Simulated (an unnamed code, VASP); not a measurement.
# SiC (Moissanite) in two plane-wave programs, part 2 of 3

Aim: how closely do two programs agree when they are given the same cell, functional and k mesh?

VASP 6.6.1 and the unnamed code.

So far: The structure; the unnamed code: zone-centre phonons, LDA.

**3. VASP: zone-centre phonons, LDA**

Level of this step: LDA; plane waves and PAW (Si, C) (VASP).

The same cell, functional (in two slightly different forms), mesh and smearing now go to VASP, with its own data sets and cutoff.

Lines of VASP's logs that name or quote its potential files are left out.

INCAR reads:

```
SYSTEM = SiC
PREC = Accurate
ENCUT = 520
EDIFF = 1E-08
NELM = 100
ISMEAR = 0
SIGMA = 0.03
LREAL = .FALSE.
ALGO = Normal
GGA = CA
NBANDS = 14
LORBIT = 11
LWAVE = .FALSE.
LCHARG = .FALSE.
KPAR = 8
IBRION = 6
NFREE = 2
POTIM = 0.015
NSW = 1
ISIF = 2
```

POSCAR reads:

```
SiC
1.0
    3.0580883953      0.0000000000      0.0000000000
   -1.5290441976      2.6483822373      0.0000000000
    0.0000000000      0.0000000000      5.0190806236
Si C
2 2
Direct
    0.6666666667      0.3333333333      0.5046005286
    0.3333333333      0.6666666667      0.0046005286
    0.6666666667      0.3333333333      0.8803994714
    0.3333333333      0.6666666667      0.3803994714
```

KPOINTS reads:

```
Automatic mesh
0
Gamma
12 12 6
0 0 0
```

Potentials, in the order of the species: Si and C (LDA family, release 64).

The run is started by

```console
> mpirun -np 8 vasp_std
```

Numbers of over 12 decimals in the logs are rounded to 6 here.

The program printed:

```text
[banner, memory and clock lines left out]
running    8 mpi-ranks, on    1 nodes
 distrk:  each k-point on    1 cores,    8 groups
 distr:  one band on    1 cores,    1 groups

 POSCAR found type information on POSCAR SiC
 POSCAR found :  2 types and       4 ions
|                                                                             |
|           W    W    AA    RRRRR   N    N  II  N    N   GGGG   !!!           |
|           W    W   A  A   R    R  NN   N  II  NN   N  G    G  !!!           |
|           W    W  A    A  R    R  N N  N  II  N N  N  G       !!!           |
|           W WW W  AAAAAA  RRRRR   N  N N  II  N  N N  G  GGG   !            |
|           WW  WW  A    A  R   R   N   NN  II  N   NN  G    G                |
|           W    W  A    A  R    R  N    N  II  N    N   GGGG   !!!           |
|                                                                             |
|     For optimal performance we recommend to set                             |
|       NCORE = 2 up to number-of-cores-per-socket                            |
|     NCORE specifies how many cores store one orbital (NPAR=cpu/NCORE).      |
|     This setting can greatly improve the performance of VASP for DFT.       |
|     The default, NCORE=1 might be grossly inefficient on modern             |
|     multi-core architectures or massively parallel machines. Do your        |
|     Unfortunately you need to use the default for GW and RPA                |
|     calculations (for HF NCORE is supported but not extensively tested      |
|     yet).                                                                   |
|                                                                             |

 LDA part: xc-table for (Slater(with rela. corr.)+CA(PZ))
 , standard interpolation
 POSCAR, INCAR and KPOINTS ok, starting setup
 FFT: planning ... GRIDC
 FFT: planning ... GRID_SOFT
 FFT: planning ... GRID
 WAVECAR not read
 entering main loop
       N       E                     dE             d eps       ncg     rms          rms(c)
DAV:   1     0.254339387584E+02    0.25434E+02   -0.74121E+03  2128   0.103E+03
DAV:   2    -0.347174767178E+02   -0.60151E+02   -0.54984E+02  2924   0.170E+02
DAV:   3    -0.374444218437E+02   -0.27269E+01   -0.27131E+01  2932   0.346E+01
DAV:   4    -0.374712589462E+02   -0.26837E-01   -0.26830E-01  2440   0.419E+00
DAV:   5    -0.374716077096E+02   -0.34876E-03   -0.34873E-03  2920   0.448E-01    0.131E+01
DAV:   6    -0.334429179518E+02    0.40287E+01   -0.94645E+00  2758   0.188E+01    0.608E+00
DAV:   7    -0.333202588766E+02    0.12266E+00   -0.11873E+00  2938   0.674E+00    0.247E+00
DAV:   8    -0.332814769544E+02    0.38782E-01   -0.66993E-02  2542   0.166E+00    0.725E-01
DAV:   9    -0.332759914956E+02    0.54855E-02   -0.91469E-03  2560   0.669E-01    0.119E-01
DAV:  10    -0.332760424402E+02   -0.50945E-04   -0.51785E-04  2698   0.160E-01    0.627E-02
DAV:  11    -0.332760460018E+02   -0.35616E-05   -0.15865E-05  2716   0.334E-02    0.188E-02
DAV:  12    -0.332760448486E+02    0.11532E-05   -0.29561E-06  2686   0.108E-02    0.655E-03
DAV:  13    -0.332760445112E+02    0.33743E-06   -0.12960E-06  2812   0.672E-03    0.140E-03
DAV:  14    -0.332760445290E+02   -0.17774E-07   -0.56642E-08  2554   0.188E-03    0.571E-04
DAV:  15    -0.332760445327E+02   -0.37362E-08   -0.56097E-10  1556   0.208E-04
   1 F= -.33276045E+02 E0= -.33276045E+02  d E =-.878041E-23
[... from here on, the cycles between the ionic steps are left out ...]
   2 F= -.33273748E+02 E0= -.33273748E+02  d E =-.759818E-19
   3 F= -.33273748E+02 E0= -.33273748E+02  d E =-.760064E-19
   4 F= -.33272887E+02 E0= -.33272887E+02  d E =-.107400E-17
   5 F= -.33272990E+02 E0= -.33272990E+02  d E =-.724016E-12
   6 F= -.33273814E+02 E0= -.33273814E+02  d E =-.976070E-21
   7 F= -.33273814E+02 E0= -.33273814E+02  d E =-.962439E-21
   8 F= -.33273306E+02 E0= -.33273306E+02  d E =-.216272E-12
 Finite differences progress:
  Degree of freedom:   4/  4
  Displacement:        1/  2
  Total:               7/  8
 bond charge predicted
       N       E                     dE             d eps       ncg     rms          rms(c)
DAV:   1    -0.332767091931E+02   -0.34032E-02   -0.18001E+00  2818   0.102E+01    0.413E-01
DAV:   2    -0.332739315266E+02    0.27777E-02   -0.17885E-02  3838   0.111E+00    0.153E-01
DAV:   3    -0.332732394102E+02    0.69212E-03   -0.17539E-03  3594   0.368E-01    0.528E-02
DAV:   4    -0.332732171026E+02    0.22308E-04   -0.48121E-04  3634   0.150E-01    0.340E-02
DAV:   5    -0.332732158863E+02    0.12163E-05   -0.14394E-05  3778   0.327E-02    0.850E-03
DAV:   6    -0.332732154425E+02    0.44379E-06   -0.35923E-06  3600   0.154E-02    0.215E-03
DAV:   7    -0.332732154185E+02    0.23987E-07   -0.27268E-07  3490   0.433E-03    0.123E-03
DAV:   8    -0.332732154177E+02    0.87653E-09   -0.56895E-08  3646   0.178E-03
   9 F= -.33273215E+02 E0= -.33273215E+02  d E =-.271983E-18
 Finite differences progress:
  Degree of freedom:   4/  4
  Displacement:        2/  2
  Total:               8/  8
```

OUTCAR, selected parts (step 3):

```text
ion  position               nearest neighbor table
   1  0.667  0.333  0.505-   4 1.87   4 1.87   4 1.87   3 1.89   2 3.07   2 3.07   2 3.07   2 3.07
                             2 3.07   2 3.07
   2  0.333  0.667  0.005-   3 1.87   3 1.87   3 1.87   4 1.89   1 3.07   1 3.07   1 3.07   1 3.07
                             1 3.07   1 3.07
   3  0.667  0.333  0.880-   2 1.87   2 1.87   2 1.87   1 1.89
   4  0.333  0.667  0.380-   1 1.87   1 1.87   1 1.87   2 1.89

  LATTYP: Found a hexagonal cell.
 ALAT       =     3.0580883953
 C/A-ratio  =     1.6412477256

 Subroutine GETGRP returns: Found 12 space group operations
 (whereof  6 operations were pure point group operations)

The static configuration has the point symmetry C_3v.
 The point group associated with its full space group is C_6v.

 Found     76 irreducible k-points:

   k-points           NKPTS =     76   k-points in BZ     NKDIM =     76   number of bands    NBANDS=     14

   dimension x,y,z NGX =    24 NGY =   24 NGZ =   40
   dimension x,y,z NGXF=    48 NGYF=   48 NGZF=   80

   ENCUT  =  520.0 eV  38.22 Ry    6.18 a.u.   5.69  5.69  9.33*2*pi/ulx,y,z

   NELECT =      16.0000    total number of electrons

 k-points in reciprocal lattice and weights: Automatic mesh
   0.00000000  0.00000000  0.00000000       0.001
   0.08333333  0.00000000  0.00000000       0.007
   0.16666667  0.00000000  0.00000000       0.007
   0.25000000  0.00000000  0.00000000       0.007
   0.33333333  0.00000000  0.00000000       0.007
   0.41666667  0.00000000  0.00000000       0.007
   0.50000000  0.00000000  0.00000000       0.003
   0.08333333  0.08333333  0.00000000       0.007
   0.16666667  0.08333333  0.00000000       0.014
[...]
13      16.4154      0.00000
    ...

 k-point     3 :       0.1667    0.0000    0.0000
  band No.  band energies     occupation
    ...
      4       4.9103      2.00000
      5       6.4002      2.00000
      6       6.8798      2.00000
      7       7.8956      2.00000
      8       8.1507      2.00000
      9      13.2786      0.00000
     10      15.2469      0.00000
     11      15.5577      0.00000
     12      15.8140      0.00000
     13      15.8489      0.00000
    ...

 k-point     4 :       0.2500    0.0000    0.0000
  band No.  band energies     occupation
    ...
      4       3.2543      2.00000
      5       5.4983      2.00000
      6       5.8738      2.00000
      7       7.3448      2.00000
      8       7.8310      2.00000
      9      12.4245      0.00000
     10      14.1916      0.00000
     11      15.8280      0.00000
     12      16.0262      0.00000
     13      16.4893      0.00000
    ...

 k-point     5 :       0.3333    0.0000    0.0000
  band No.  band energies     occupation
    ...
      4       2.0806      2.00000
      5       4.0807      2.00000
      6       5.4393      2.00000
      7       6.5115      2.00000
      8       7.5236      2.00000
      9      11.7288      0.00000
     10      13.2331      0.00000
     11      15.7066      0.00000
     12      15.8036      0.00000
     13      16.9670      0.00000
    ...

  Total       -0.0750625     -0.0750625      0.1630775     -0.0000000      0.0000000      0.0000000
  in kB       -2.9585503     -2.9585503      6.4276150     -0.0000000      0.0000000      0.0000000
  external PRESSURE =       0.1701715 kB  Pullay stress =       0.0000000 kB

  energy-cutoff  :      520.00
  volume of cell :       40.65
      direct lattice vectors                 reciprocal lattice vectors
     3.058088395  0.000000000  0.000000000     0.327001666  0.188794500  0.000000000
    -1.529044198  2.648382237  0.000000000     0.000000000  0.377589000  0.000000000
     0.000000000  0.000000000  5.019080624     0.000000000  0.000000000  0.199239677

 POSITION                                       TOTAL-FORCE (eV/Angst)
 -----------------------------------------------------------------------------------
      1.52904      0.88279      2.53263         0.000000      0.000000     -0.142550
     -0.00000      1.76559      0.02309        -0.000000      0.000000     -0.141635
      1.52904      0.88279      4.40380         0.000000     -0.000000      0.380027
     -0.00000      1.76559      1.90926        -0.000000      0.000000     -0.095842
 -----------------------------------------------------------------------------------
    total drift:                               -0.000000     -0.000000     -0.000201

  FREE ENERGIE OF THE ION-ELECTRON SYSTEM (eV)
  ---------------------------------------------------
  free  energy   TOTEN  =       -33.2732154177 eV

  energy  without entropy=      -33.2732154177  energy(sigma->0) =      -33.27321542

 Eigenvectors and eigenvalues of the dynamical matrix
 ----------------------------------------------------

   1 f  =   25.179490 THz   158.207399 2PiTHz  839.897365 cm-1   104.133955 meV
             X         Y         Z           dx          dy          dz
      1.529044  0.882794  2.532631     0.000000   -0.000000   -0.010691
     -0.000000  1.765588  0.023090     0.000000    0.000000    0.010691
      1.529044  0.882794  4.418796    -0.000000   -0.000000   -0.707026
     -0.000000  1.765588  1.909256    -0.000000   -0.000000    0.707026

   2 f  =   23.973828 THz   150.632005 2PiTHz  799.680833 cm-1    99.147742 meV
             X         Y         Z           dx          dy          dz
      1.529044  0.882794  2.532631    -0.356182   -0.151399   -0.000000
     -0.000000  1.765588  0.023090    -0.356182   -0.151399   -0.000000
      1.529044  0.882794  4.418796     0.544629    0.231500    0.000000
     -0.000000  1.765588  1.909256     0.544629    0.231500    0.000000

   3 f  =   23.973828 THz   150.632005 2PiTHz  799.680833 cm-1    99.147742 meV
             X         Y         Z           dx          dy          dz
      1.529044  0.882794  2.532631     0.151399   -0.356182    0.000000
     -0.000000  1.765588  0.023090     0.151399   -0.356182    0.000000
      1.529044  0.882794  4.418796    -0.231500    0.544629   -0.000000
     -0.000000  1.765588  1.909256    -0.231500    0.544629   -0.000000

   4 f  =   23.081863 THz   145.027623 2PiTHz  769.928076 cm-1    95.458872 meV
             X         Y         Z           dx          dy          dz
      1.529044  0.882794  2.532631    -0.000000    0.000000   -0.387021
     -0.000000  1.765588  0.023090     0.000000   -0.000000   -0.387021
      1.529044  0.882794  4.418796    -0.000000    0.000000    0.591789
     -0.000000  1.765588  1.909256     0.000000   -0.000000    0.591789

   5 f  =   22.977879 THz   144.374274 2PiTHz  766.459553 cm-1    95.028831 meV
             X         Y         Z           dx          dy          dz
      1.529044  0.882794  2.532631     0.334210    0.142060   -0.000000
     -0.000000  1.765588  0.023090    -0.334210   -0.142060   -0.000000
      1.529044  0.882794  4.418796     0.558381    0.237347    0.000000
     -0.000000  1.765588  1.909256    -0.558381   -0.237347    0.000000

   6 f  =   22.977879 THz   144.374274 2PiTHz  766.459553 cm-1    95.028831 meV
             X         Y         Z           dx          dy          dz
      1.529044  0.882794  2.532631    -0.142060    0.334210    0.000000
     -0.000000  1.765588  0.023090     0.142060   -0.334210    0.000000
      1.529044  0.882794  4.418796    -0.237347    0.558381   -0.000000
     -0.000000  1.765588  1.909256     0.237347   -0.558381   -0.000000

   7 f  =   17.912604 THz   112.548212 2PiTHz  597.500166 cm-1    74.080546 meV
             X         Y         Z           dx          dy          dz
      1.529044  0.882794  2.532631     0.000000    0.000000    0.707026
     -0.000000  1.765588  0.023090    -0.000000   -0.000000   -0.707026
      1.529044  0.882794  4.418796     0.000000    0.000000   -0.010691
     -0.000000  1.765588  1.909256    -0.000000   -0.000000    0.010691

   8 f  =    7.730309 THz    48.570965 2PiTHz  257.855356 cm-1    31.969975 meV
             X         Y         Z           dx          dy          dz
      1.529044  0.882794  2.532631    -0.558381   -0.237346    0.000000
     -0.000000  1.765588  0.023090     0.558381    0.237346   -0.000000
      1.529044  0.882794  4.418796     0.334210    0.142060    0.000000
     -0.000000  1.765588  1.909256    -0.334210   -0.142060    0.000000

   9 f  =    7.730309 THz    48.570965 2PiTHz  257.855356 cm-1    31.969975 meV
             X         Y         Z           dx          dy          dz
      1.529044  0.882794  2.532631     0.237346   -0.558381   -0.000000
     -0.000000  1.765588  0.023090    -0.237346    0.558381   -0.000000
      1.529044  0.882794  4.418796    -0.142060    0.334210   -0.000000
     -0.000000  1.765588  1.909256     0.142060   -0.334210   -0.000000

  10 f/i=    0.000378 THz     0.002378 2PiTHz    0.012625 cm-1     0.001565 meV
             X         Y         Z           dx          dy          dz
      1.529044  0.882794  2.532631     0.000000   -0.000000   -0.591789
     -0.000000  1.765588  0.023090     0.000000   -0.000000   -0.591789
      1.529044  0.882794  4.418796     0.000000   -0.000000   -0.387021
     -0.000000  1.765588  1.909256     0.000000   -0.000000   -0.387021

  11 f/i=    0.000493 THz     0.003100 2PiTHz    0.016457 cm-1     0.002040 meV
             X         Y         Z           dx          dy          dz
      1.529044  0.882794  2.532631     0.582175   -0.106228    0.000000
     -0.000000  1.765588  0.023090     0.582175   -0.106228    0.000000
      1.529044  0.882794  4.418796     0.380738   -0.069472    0.000000
     -0.000000  1.765588  1.909256     0.380738   -0.069472    0.000000

  12 f/i=    0.000493 THz     0.003100 2PiTHz    0.016457 cm-1     0.002040 meV
             X         Y         Z           dx          dy          dz
      1.529044  0.882794  2.532631    -0.106228   -0.582175    0.000000
     -0.000000  1.765588  0.023090    -0.106228   -0.582175    0.000000
      1.529044  0.882794  4.418796    -0.069472   -0.380738    0.000000
     -0.000000  1.765588  1.909256    -0.069472   -0.380738    0.000000

 ELASTIC MODULI CONTR FROM IONIC RELAXATION (kBar)
 Direction    XX          YY          ZZ          XY          YZ          ZX
 --------------------------------------------------------------------------------
 XX        -505.4436    266.0232    227.4642     -0.0000     -0.0000      0.0000
 YY         266.0232   -505.4436    227.4642     -0.0000      0.0000     -0.0000
 ZZ         227.4642    227.4642   -432.2099      0.0000      0.0000     -0.0000
 XY          -0.0000     -0.0000      0.0000   -385.7334      0.0000     -0.0000
 YZ           0.0000     -0.0000      0.0000      0.0000   -146.9036     -0.0000
 ZX           0.0000     -0.0000     -0.0000      0.0000     -0.0000   -146.9036
 --------------------------------------------------------------------------------

 total charge
# of ion       s       p       d       tot
------------------------------------------
    1        0.716   0.991   0.000   1.707
    2        0.716   0.991   0.000   1.707
    3        0.830   1.729   0.000   2.559
    4        0.830   1.729   0.000   2.559
--------------------------------------------------
tot          3.092   5.441   0.000   8.533

[... 1 further part left out ...]
```

CONTCAR:

```
SiC
   1.00000000000000
     3.0580883953000000    0.0000000000000000    0.0000000000000000
    -1.5290441976000000    2.6483822372999999    0.0000000000000000
     0.0000000000000000    0.0000000000000000    5.0190806235999998
  Si              C
     2     2
Direct
     0.6666666667000030    0.3333333332999970    0.5046005286000010
     0.3333333332999970    0.6666666667000030    0.0046005286000010
     0.6666666667000032    0.3333333332999971    0.8774108762518200
     0.3333333332999970    0.6666666667000030    0.3803994713999970
```

**4. Side by side**

Known differences besides the PAW data sets themselves: the two LDA forms differ slightly; the cutoff is 420 eV in the unnamed code and 520 eV in VASP; the unnamed code makes its cores anew for this functional, VASP keeps those of its LDA data sets; VASP uses finite displacements, the unnamed code perturbation theory. Total energies have different zeros and are not compared.

The two programs side by side:

| quantity | unnamed code | VASP | difference |
| --- | --- | --- | --- |
| mode 4 to 5 (cm⁻¹) | 258.0 | 257.9 | +0.06 % |
| mode 6 (cm⁻¹) | 598.2 | 597.5 | +0.11 % |
| mode 7 to 8 (cm⁻¹) | 765.7 | 766.5 | -0.10 % |
| mode 9 (cm⁻¹) | 769.5 | 769.9 | -0.06 % |
| mode 10 to 11 (cm⁻¹) | 799.4 | 799.7 | -0.04 % |
| mode 12 (cm⁻¹) | 838.9 | 839.9 | -0.12 % |

(Continued in part 3 of 3.)

[Lines on the potential files, build, host, timing and source positions are cut from VASP's logs without a mark.]

[Logs are printed without paths, hosts, clocks, repeated set-up lines and the standing remarks that a program may print on its own settings, such as how far it seeks lower states.]

[Hosts, paths, dates, database ids (printed as entryN), source tags and the programs' standing remarks are cut or masked in the printed files.]
